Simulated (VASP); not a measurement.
# SrCd in VASP: further runs, part 2 of 2

VASP 6.6.1.

**3. Molecular dynamics, PBEsol**

Contents of INCAR:

```
SYSTEM = SrCd
  ALGO = Fast
  ANDERSEN_PROB = 0.0
  EDIFF = 1E-5
  ENCUT = 520
  GGA = PS
  IBRION = 0
  ISIF = 2
  ISMEAR = -1
  ISYM = 0
  LASPH = .TRUE.
  LCHARG = .FALSE.
  LREAL = .FALSE.
  LWAVE = .FALSE.
  MDALGO = 1
  NBANDS = 30
  NELM = 100
  NELMIN = 4
  NSW = 15
  POTIM = 3.0
  PREC = Accurate
  RANDOM_SEED = 135497 0 0
  SIGMA = 0.08
  TEBEG = 800.0
  TEEND = 800.0
```

Contents of KPOINTS:

```
k-points
0
G
  3 5 5
  0 0 0
```

Contents of POSCAR:

```
SrCd
1.0
    8.0712599400      0.0000000000      0.0000000000
    0.0000000000      4.0356299700      0.0000000000
    0.0000000000      0.0000000000      4.0356299700
Sr Cd
2 2
Direct
    0.2500000000      0.5000000000      0.5000000000
    0.7500000000      0.5000000000      0.5000000000
    0.0000000000      0.0000000000      0.0000000000
    0.5000000000      0.0000000000      0.0000000000
```

Potentials or basis: VASP PAW PBE potentials, release 64 (Sr_sv, Cd).

Launch:

```
cat potpaw_PBE.64/Sr_sv/POTCAR potpaw_PBE.64/Cd/POTCAR > POTCAR
mpirun -np 1 vasp_std > vasp.out
```

OUTCAR:

```text
SYSTEM = SrCd
   EDIFF = 1E-5
   ENCUT = 520
   GGA = PS
   IBRION = 0
   ISIF = 2
   ISMEAR = -1
   ISYM = 0
   LASPH = .TRUE.
   LREAL = .FALSE.
   NELM = 100
   NELMIN = 4
   NSW = 15
   POTIM = 3.0
   PREC = Accurate
   TEBEG = 800.0

 ion  position               nearest neighbor table
   1  0.250  0.500  0.500-   3 3.49   4 3.49   3 3.49   4 3.49   3 3.49   4 3.49   3 3.49   4 3.49
                             2 4.04   2 4.04
   2  0.750  0.500  0.500-   3 3.49   4 3.49   3 3.49   4 3.49   3 3.49   4 3.49   3 3.49   4 3.49
                             1 4.04   1 4.04
   3  0.000  0.000  0.000-   1 3.49   2 3.49   1 3.49   2 3.49   1 3.49   2 3.49   1 3.49   2 3.49

   4  0.500  0.000  0.000-   1 3.49   2 3.49   1 3.49   2 3.49   1 3.49   2 3.49   1 3.49   2 3.49

IMPORTANT INFORMATION: All symmetrisations will be switched off!
NOSYMM: (Re-)initialisation of all symmetry stuff for point group C_1.

[... 394 lines left out ...]
  ---------------------------------------------------
  free energy    TOTEN  =        -7.32370803 eV

  energy without entropy =       -7.27404186  energy(sigma->0) =       -7.29887494

 E-fermi :   2.0329     XC(G=0):  -9.1773

 val. band max:        1.9735120209   @ k =   0.3333   0.4000  -0.4000
 cond. band min:       2.1074198834   @ k =   0.0000   0.4000   0.4000
 fundamental gap:      0.1339078625
 Fermi energy:         2.0329406329

 k-point     1 :       0.0000    0.0000    0.0000
  band No.  band energies     occupation
      1     -33.7443      2.00000
      2     -33.6316      2.00000
      3     -15.8745      2.00000
      4     -15.6985      2.00000
      5     -15.6983      2.00000
      6     -15.6423      2.00000
[... 781 lines left out ...]
     29       5.8001      0.00000
     30       6.2206      0.00000

 [... further k-points ...]
[... 5 lines left out ...]
  --------------------------------------------------------------------------------------
  -------------------------------------------------------------------------------------
  Total       -0.4258171     -0.7121008     -0.6544913      0.0954081      0.0596636      0.1507407
  in kB       -5.1900275     -8.6793667     -7.9772000      1.1628713      0.7272031      1.8372873
  external PRESSURE =      -7.2821980 kB  Pullay stress =       0.0000000 kB
[... 25 lines left out ...]
  ENERGY OF THE ELECTRON-ION-THERMOSTAT SYSTEM (eV)
  ---------------------------------------------------
% ion-electron   TOTEN  =        -7.323708  see above
  kinetic energy EKIN   =         0.193453
  kin. lattice  EKIN_LAT=         0.000000  (temperature  498.87 K)
  nose potential ES     =         0.000000
  nose kinetic   EPS    =         0.000000
  ---------------------------------------------------
  total energy   ETOTAL =        -7.130255 eV
```

Run time: 4.9 min. Hardware: 1 thread of Intel Xeon 6975P-C (Granite Rapids), shared host; peak memory 0.45 GiB.

The path:
| step | potential energy change (eV) | largest force (eV/Å) | pressure (GPa) | volume (Å³) | temperature (K) |
| --- | --- | --- | --- | --- | --- |
| 1 | 0.0000 | 0.0000 | -1.15 | 131.45 | 800 |
| 2 | 0.0007 | 0.0379 | -1.16 | 131.45 | 798 |
| 3 | 0.0027 | 0.0690 | -1.15 | 131.45 | 793 |
| 4 | 0.0062 | 0.1025 | -1.14 | 131.45 | 784 |
| 5 | 0.0109 | 0.1370 | -1.11 | 131.45 | 772 |
| 6 | 0.0170 | 0.1704 | -1.09 | 131.45 | 757 |
| 7 | 0.0243 | 0.2032 | -1.06 | 131.45 | 738 |
| 8 | 0.0328 | 0.2355 | -1.03 | 131.45 | 716 |
| 9 | 0.0424 | 0.2686 | -1.00 | 131.45 | 691 |
| 10 | 0.0530 | 0.3024 | -0.96 | 131.45 | 664 |
| 11 | 0.0645 | 0.3362 | -0.91 | 131.45 | 634 |
| 12 | 0.0768 | 0.3695 | -0.87 | 131.45 | 603 |
| 13 | 0.0898 | 0.4025 | -0.83 | 131.45 | 569 |
| 14 | 0.1033 | 0.4348 | -0.78 | 131.45 | 535 |
| 15 | 0.1172 | 0.4662 | -0.73 | 131.45 | 499 |

Caveat: the PAW data sets were made with another functional, which shifts forces and pressure a little.

**4. Single point, PBEsol**

Contents of INCAR:

```
PREC = Accurate
ENCUT = 520
EDIFF = 1E-6
ISMEAR = -1
SIGMA = 0.08
LREAL = False
LASPH = True
NELM = 100
ALGO = Normal
ISIF = 2
LWAVE = False
LCHARG = True
GGA = PS
LELF = True
LVHAR = True
NBANDS = 30
```

Contents of KPOINTS:

```
regular mesh
0
Gamma
  3 5 5
```

Contents of POSCAR:

```
SrCd
1.0
    8.0712599400      0.0000000000      0.0000000000
    0.0000000000      4.0356299700      0.0000000000
    0.0000000000      0.0000000000      4.0356299700
Sr Cd
2 2
Direct
    0.2479360118      0.5042506412      0.4901150538
    0.7518029459      0.5103825215      0.4859429667
    0.0016987435     -0.0034264787      0.0023309868
    0.4985046981     -0.0079791756      0.0163302881
```

Launch:

```
cat potpaw_PBE.64/Sr_sv/POTCAR potpaw_PBE.64/Cd/POTCAR > POTCAR
mpirun -np 1 vasp_std > vasp.out
```

It took 45 s on 1 thread of Intel Xeon 6975P-C (Granite Rapids), shared host; peak memory 0.3 GiB.

It converged, with:

```
Free energy            : -7.4200 eV
Pressure               : -1.1 GPa
Largest force          : 0.228 eV/Å
Band gap on the k mesh : zero (bands 22 and 23 overlap by 1.81 eV)
```

Forces on the atoms (eV/Å):
```
Sr   0.056 -0.070  0.137
Sr  -0.046 -0.116  0.164
Cd  -0.021  0.077 -0.101
Cd   0.011  0.109 -0.200
```

Stress tensor (GPa, compression positive):
```
-0.82  0.00  0.00
 0.00 -1.19 -0.07
 0.00 -0.07 -1.23
```

Levels at points of the mesh, in eV from the Fermi level:
| k point | band 19 | band 20 | band 21 | band 22 | band 23 | band 24 | band 25 | band 26 |
| --- | --- | --- | --- | --- | --- | --- | --- | --- |
| (0.00, 0.00, 0.00) | -5.74 | -3.58 | -2.40 | 1.32 | 1.35 | 1.75 | 2.25 | 2.26 |

Caveat: the PAW data sets were made with another functional, which shifts forces and pressure a little.
